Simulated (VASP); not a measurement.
# BaSbPt (P-6m2) in VASP: single point with r2SCAN

Aim: the single point of BaSbPt with r2SCAN.

Everything below comes from runs of VASP 6.6.1. Logs are shortened: lines on timing, memory, paths and dates and some standing lists are left out, and cuts for length are marked.

## Step 1: The cell of the first run

Symmetry: P-6m2, No. 187, hexagonal system. The conventional cell has a = 4.573 Å, b = 4.573 Å, c = 4.942 Å, α = 90.00°, β = 90.00°, γ = 120.00°. Within 5.0 Å of Ba (site symmetry -6m2) lie 6 Sb at 3.62 Å and 6 Pt at 3.62 Å and 8 Ba at 4.57 to 4.94 Å. Sb (site symmetry -6m2) has 3 Pt at 2.64 Å and 6 Ba at 3.62 Å within 3.7 Å. Within 3.7 Å of Pt (site symmetry -6m2) lie 3 Sb at 2.64 Å and 6 Ba at 3.62 Å.

## Step 2: Single point, r2SCAN

Contents of POSCAR:

```
BaSbPt
1.0
    4.5730084921      0.0000000000      0.0000000000
   -2.2865042460      3.9603415259      0.0000000000
    0.0000000000      0.0000000000      4.9420795928
Ba Sb Pt
1 1 1
Direct
    0.0000000000      0.0000000000      0.0000000000
    0.6666666667      0.3333333333      0.5000000000
    0.3333333333      0.6666666667      0.5000000000
```

Contents of INCAR.step1:

```
ALGO     = Normal         # electronic algorithm
EDIFF    = 1E-5           # SCF threshold, eV
ENCUT    = 630            # plane-wave cutoff, eV
GGA      = PE             # functional
GGA_COMPAT= False        
ISMEAR   = 0              # smearing method
LASPH    = True           # aspherical terms in the spheres
LCHARG   = False          # write CHGCAR
LREAL    = False          # projectors in reciprocal space
LWAVE    = True           # write WAVECAR
NBANDS   = 28             # bands
NELM     = 120            # most SCF steps
PREC     = Accurate       # precision mode
SIGMA    = 0.1            # smearing width, eV
```

Contents of INCAR.step2:

```
ALGO     = Normal         # electronic algorithm
EDIFF    = 1E-6           # SCF threshold, eV
ENCUT    = 630            # plane-wave cutoff, eV
GGA_COMPAT= False        
ISIF     = 2              # what is computed and relaxed
ISMEAR   = 0              # smearing method
ISTART   = 1            
LASPH    = True           # aspherical terms in the spheres
LCHARG   = True           # write CHGCAR
LELF     = True           # ELF
LMIXTAU  = True         
LREAL    = False          # projectors in reciprocal space
LVHAR    = True         
LWAVE    = False          # write WAVECAR
METAGGA  = R2SCAN         # meta-GGA
NBANDS   = 28             # bands
NELM     = 120            # most SCF steps
PREC     = Accurate       # precision mode
SIGMA    = 0.1            # smearing width, eV
```

Contents of KPOINTS:

```
k-points
0
Gamma
  12 12 8
```

Potentials or basis: VASP PAW PBE potentials, release 64 (Ba_sv, Sb_d_GW, Pt_sv_GW).

Command:

```
cat potpaw_PBE.64/Ba_sv/POTCAR potpaw_PBE.64/Sb_d_GW/POTCAR potpaw_PBE.64/Pt_sv_GW/POTCAR > POTCAR
cp INCAR.step1 INCAR
mpirun -np 1 vasp_std > vasp.out
cp INCAR.step2 INCAR
mpirun -np 1 vasp_std > vasp.out
```

OUTCAR:

```text
EDIFF = 1E-6
   ENCUT = 630
   ISIF = 2
   ISMEAR = 0
   ISTART = 1
   LASPH = True
   LREAL = False
   METAGGA = R2SCAN
   NELM = 120
   PREC = Accurate

 ion  position               nearest neighbor table
   1  0.000  0.000  0.000-   2 3.62   3 3.62   2 3.62   3 3.62   3 3.62   3 3.62   2 3.62   2 3.62
                             2 3.62   2 3.62   3 3.62   3 3.62
   2  0.667  0.333  0.500-   3 2.64   3 2.64   3 2.64   1 3.62   1 3.62   1 3.62   1 3.62   1 3.62
                             1 3.62
   3  0.333  0.667  0.500-   2 2.64   2 2.64   2 2.64   1 3.62   1 3.62   1 3.62   1 3.62   1 3.62
                             1 3.62

  LATTYP: Found a hexagonal cell.
 ALAT       =     4.5730084921
 C/A-ratio  =     1.0807064105

  Lattice vectors:

 A1 = (   4.5730084921,   0.0000000000,   0.0000000000)
 A2 = (  -2.2865042460,   3.9603415259,   0.0000000000)
 A3 = (   0.0000000000,   0.0000000000,   4.9420795928)

Analysis of symmetry for initial positions (statically):
=====================================================================
 Subroutine PRICEL returns:
 Original cell was already a primitive cell.

 Routine SETGRP: Setting up the symmetry group for a
 hexagonal supercell.

 Subroutine GETGRP returns: Found 12 space group operations
 (whereof 12 operations were pure point group operations)
 out of a pool of 24 trial point group operations.

The static configuration has the point symmetry D_3h.

Analysis of symmetry for dynamics (positions and initial velocities):
=====================================================================
 Subroutine PRICEL returns:
 Original cell was already a primitive cell.

 Routine SETGRP: Setting up the symmetry group for a
 hexagonal supercell.

 Subroutine GETGRP returns: Found 12 space group operations
 (whereof 12 operations were pure point group operations)
 out of a pool of 24 trial point group operations.

The dynamic configuration has the point symmetry D_3h.

 Subroutine INISYM returns: Found 12 space group operations
 (whereof 12 operations are pure point group operations),
 and found     1 'primitive' translations

----------------------------------------------------------------------------------------

                                     Primitive cell

  volume of cell :      89.5044

  direct lattice vectors                    reciprocal lattice vectors
     4.573008492  0.000000000  0.000000000     0.218674424  0.126251738  0.000000000
    -2.286504246  3.960341526  0.000000000     0.000000000  0.252503476  0.000000000
     0.000000000  0.000000000  4.942079593     0.000000000  0.000000000  0.202343969

  length of vectors
     4.573008492  4.573008492  4.942079593     0.252503476  0.252503476  0.202343969

  position of ions in fractional coordinates (direct lattice)
     0.000000000  0.000000000  0.000000000
     0.666666667  0.333333333  0.500000000
     0.333333333  0.666666667  0.500000000

  ion indices of the primitive-cell ions
   primitive index   ion index
                 1           1
                 2           2
                 3           3

----------------------------------------------------------------------------------------

 KPOINTS: k-points

Automatic generation of k-mesh.
 Grid dimensions read from file:
 generate k-points for:   12   12    8

 Generating k-lattice:

  Cartesian coordinates                     Fractional coordinates (reciprocal lattice)
     0.018222869  0.010520978  0.000000000     0.083333333  0.000000000  0.000000000
     0.000000000  0.021041956  0.000000000     0.000000000  0.083333333  0.000000000
     0.000000000  0.000000000  0.025292996     0.000000000  0.000000000  0.125000000

  Length of vectors
     0.021041956  0.021041956  0.025292996

  Shift w.r.t. Gamma in fractional coordinates (k-lattice)
     0.000000000  0.000000000  0.000000000

 Subroutine IBZKPT returns following result:
 ===========================================

 Found     95 irreducible k-points:

 Following reciprocal coordinates:
            Coordinates               Weight
  0.000000  0.000000  0.000000      1.000000
  0.083333 -0.000000  0.000000      6.000000
  0.166667 -0.000000  0.000000      6.000000
  0.250000 -0.000000  0.000000      6.000000
  0.333333 -0.000000  0.000000      6.000000
  0.416667 -0.000000  0.000000      6.000000
[... 16 lines left out ...]
  0.250000 -0.000000  0.125000     12.000000
  0.333333 -0.000000  0.125000     12.000000
 [... further k-points ...]
   k-points           NKPTS =     95   k-points in BZ     NKDIM =     95   number of bands    NBANDS=     28
   number of dos      NEDOS =    301   number of ions     NIONS =      3
   total plane-waves  NPLWV =  64000
   dimension x,y,z NGX =    40 NGY =   40 NGZ =   40
   dimension x,y,z NGXF=    80 NGYF=   80 NGZF=   80
   ions per type =               1   1   1
   NGX,Y,Z   is equivalent  to a cutoff of  14.54, 14.54, 13.46 a.u.
   NGXF,Y,Z  is equivalent  to a cutoff of  29.08, 29.08, 26.91 a.u.
 SYSTEM =  unknown system
   PREC   = accura    normal or accurate (medium, high low for compatibility)
   ISTART =      1    job   : 0-new  1-cont  2-samecut
   ICHARG =      0    charge: 1-file 2-atom 10-const
   ISPIN  =      1    spin polarized calculation?
   LNONCOLLINEAR =      F non collinear calculations
   LSORBIT =      F    spin-orbit coupling
   LASPH  =      T    aspherical Exc in radial PAW
   ENCUT  =  630.0 eV  46.30 Ry    6.80 a.u.   9.36  9.36 10.11*2*pi/ulx,y,z
   NELM   =    120;   NELMIN=  2; NELMDL=  0     # of ELM steps
   EDIFF  = 0.1E-05   stopping-criterion for ELM
   LREAL  =      F    real-space projection
   EDIFFG = 0.1E-04   stopping-criterion for IOM
   NSW    =      0    number of steps for IOM
   IBRION =     -1    ionic relax: 0-MD 1-quasi-New 2-CG
   NFREE  =      0    steps in history (QN), initial steepest desc. (CG)
   ISIF   =      2    stress and relaxation
   ISYM   =      2    0-nonsym 1-usesym 2-fastsym
   POTIM  = 0.5000    time-step for ionic-motion
   TEBEG  =    0.0;   TEEND  =   0.0 temperature during run
   PSTRESS=    0.0 pullay stress
   NELECT =      43.0000    total number of electrons
   NUPDOWN=      -1.0000    fix difference up-down
   EMIN   =  10.00;   EMAX   =-10.00  energy-range for DOS
   EFERMI =   0.00;   METHOD = LEGACY
   ISMEAR =     0;   SIGMA  =   0.10  broadening in eV -4-tet -1-fermi 0-gaus
   EFERMI_NEDOS =   21; number of points for ismear=-14 and -15
   IALGO  =     38    algorithm
   IMIX   =      4    mixing-type and parameters
     AMIX     =   0.40;   BMIX     =  1.00
     AMIX_MAG =   1.60;   BMIX_MAG =  1.00
  volume/ion in A,a.u.               =      29.83       201.34
  Fermi-wavevector in a.u.,A,eV,Ry     =   1.282182  2.422972 22.367835  1.643990
  Thomas-Fermi vector in A             =   2.414508
   LORBIT       =      0    0 simple, 1 ext, 2 COOP (PROOUT), +10 PAW based schemes
   METAGGA = R2SCAN    functional components
   LHFCALC =     F    Hartree Fock is set to
   AEXX    =    0.0000 exact exchange contribution
   IVDW    =     0    specifies the selected vdW correction
   LEPSILON=     F    determine dielectric tensor
   LRPA    =     F    only Hartree local field effects (RPA)
 non-spin polarized calculation
 Gauss-broadening in eV      SIGMA  =   0.10
  energy-cutoff  :      630.00
  volume of cell :       89.50
 maximum number of plane-waves:      3260
 NGX is ok and might be reduce to    40
   NGX = 19   NGY = 19   NGZ = 21

 number of electron      43.0000000 magnetization

 Free energy of the ion-electron system (eV)
  ---------------------------------------------------
  ext. energy  EPLUGINS =         0.00000000
  ---------------------------------------------------
  free energy    TOTEN  =      -106.79091770 eV

  energy without entropy =     -106.77892651  energy(sigma->0) =     -106.78492211

 E-fermi :   4.2809     XC(G=0): -10.5876

 val. band max:        4.2613572855   @ k =   0.1667   0.1667   0.3750
 cond. band min:       4.2821931623   @ k =   0.2500   0.2500   0.1250
 fundamental gap:      0.0208358769
 Fermi energy:         4.2809185478

 k-point     1 :       0.0000    0.0000    0.0000
  band No.  band energies     occupation
      1     -95.5092      2.00000
      2     -49.2284      2.00000
      3     -49.2284      2.00000
      4     -48.9609      2.00000
      5     -24.8136      2.00000
      6     -24.8136      2.00000
[... 20 lines left out ...]
     27       9.6257      0.00000
     28       9.6309      0.00000

 k-point     2 :       0.0833   -0.0000    0.0000
  band No.  band energies     occupation
      1     -95.5092      2.00000
      2     -49.2284      2.00000
      3     -49.2283      2.00000
      4     -48.9609      2.00000
      5     -24.8143      2.00000
      6     -24.8137      2.00000
[... 20 lines left out ...]
     27       9.0836      0.00000
     28       9.2835      0.00000

 k-point     3 :       0.1667   -0.0000    0.0000
  band No.  band energies     occupation
      1     -95.5091      2.00000
      2     -49.2285      2.00000
      3     -49.2283      2.00000
      4     -48.9609      2.00000
      5     -24.8164      2.00000
      6     -24.8142      2.00000
[... 20 lines left out ...]
     27       8.9448      0.00000
     28       9.3421      0.00000

 k-point     4 :       0.2500   -0.0000    0.0000
  band No.  band energies     occupation
      1     -95.5092      2.00000
      2     -49.2286      2.00000
      3     -49.2283      2.00000
      4     -48.9609      2.00000
      5     -24.8192      2.00000
      6     -24.8148      2.00000
[... 578 lines left out ...]
     27       9.5501      0.00000
     28       9.5570      0.00000

 k-point    23 :       0.2500   -0.0000    0.1250
  band No.  band energies     occupation
      1     -95.5092      2.00000
      2     -49.2287      2.00000
      3     -49.2283      2.00000
      4     -48.9609      2.00000
      5     -24.8190      2.00000
      6     -24.8148      2.00000
[... 20 lines left out ...]
     27       9.5645      0.00000
     28       9.6830      0.00000

 k-point    24 :       0.3333   -0.0000    0.1250
  band No.  band energies     occupation
      1     -95.5091      2.00000
      2     -49.2288      2.00000
      3     -49.2283      2.00000
      4     -48.9609      2.00000
      5     -24.8216      2.00000
      6     -24.8154      2.00000
[... 20 lines left out ...]
     27       9.6273      0.00000
     28       9.8930      0.00000

 [... further k-points ...]

------------------------ aborting loop because EDIFF is reached ----------------------------------------

  FORCE on cell =-STRESS in cart. coord.  units (eV):
  Direction    XX          YY          ZZ          XY          YZ          ZX
  --------------------------------------------------------------------------------------
  -------------------------------------------------------------------------------------
  Total        0.1141212      0.1141212      0.2056421      0.0000000      0.0000000      0.0000000
  in kB        2.0428322      2.0428322      3.6811059      0.0000000      0.0000000      0.0000000
  external PRESSURE =       2.5889234 kB  Pullay stress =       0.0000000 kB

 VOLUME and BASIS-vectors are now :
 -----------------------------------------------------------------------------
  energy-cutoff  :      630.00
  volume of cell :       89.50
      direct lattice vectors                 reciprocal lattice vectors
     4.573008492  0.000000000  0.000000000     0.218674424  0.126251738  0.000000000
    -2.286504246  3.960341526  0.000000000     0.000000000  0.252503476  0.000000000
     0.000000000  0.000000000  4.942079593     0.000000000  0.000000000  0.202343969

 POSITION                                       TOTAL-FORCE (eV/Angst)
 -----------------------------------------------------------------------------------
      0.00000      0.00000      0.00000         0.000000      0.000000      0.000000
      2.28650      1.32011      2.47104         0.000000     -0.000000      0.000000
     -0.00000      2.64023      2.47104        -0.000000      0.000000      0.000000
 -----------------------------------------------------------------------------------
    total drift:                                0.000001     -0.000001      0.000000

  FREE ENERGIE OF THE ION-ELECTRON SYSTEM (eV)
  ---------------------------------------------------
  free  energy   TOTEN  =      -106.7909176994 eV

  energy  without entropy=     -106.7789265118  energy(sigma->0) =     -106.78492211
```

Wall time 10 min (1 thread of Intel Xeon 6975P-C (Granite Rapids), shared host); peak memory 0.59 GiB.

Results:

- Free energy: -106.7909 eV
- Pressure: 0.3 GPa
- Band gap on the k mesh: zero (an odd number of electrons rules out a gap without spin polarisation)

Caveat: the PAW data sets were made with another functional, which shifts forces and pressure a little; spin-orbit coupling is left out, which moves the levels of the heavy elements.

The gap in the log of VASP goes by the Fermi energy; the results here count the filled bands.